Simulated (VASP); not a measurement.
Energy against volume of BaZrO$_{3}$ (cubic perovskite). These are MS2 meta-GGA, VASP's PBE PAW potentials (set 64) (plane waves; VASP) values and carry that method's errors.

```json
[
 {"V (Å³/atom)": "13.989", "E (eV/atom)": "-8.56064"},
 {"V (Å³/atom)": "14.435", "E (eV/atom)": "-8.58424"},
 {"V (Å³/atom)": "14.882", "E (eV/atom)": "-8.59182"},
 {"V (Å³/atom)": "15.328", "E (eV/atom)": "-8.58591"},
 {"V (Å³/atom)": "15.775", "E (eV/atom)": "-8.56846"}
]
```

Question: Fit a third-order Birch-Murnaghan equation of state.

Answer: 
volume per atom: 14.90 Å^3/atom
bulk modulus: 161 GPa
pressure derivative of the bulk modulus: 4.47
lattice constant a: 4.207 Å

Measured: bulk modulus 189 GPa (computed value off by -14.8 %), as given by M. Sepliarsky et al., Physical Review B (2023), arXiv:2212.03924; a 4.191 Å (computed value off by +0.4 %), as given by Evaestov et al., (2010), arXiv:1010.1170. The calculation is for a static lattice, while the measured bulk modulus, a hold thermal and zero-point effects, which usually soften a crystal and so don't explain a computed bulk modulus below the measured one. Measured bulk moduli of BaZrO$_{3}$ scatter widely, and this one is at the high end, so the difference is no clean measure of the functional's error.

The compound is BaZrO3 in the cubic perovskite structure. It was relaxed first.
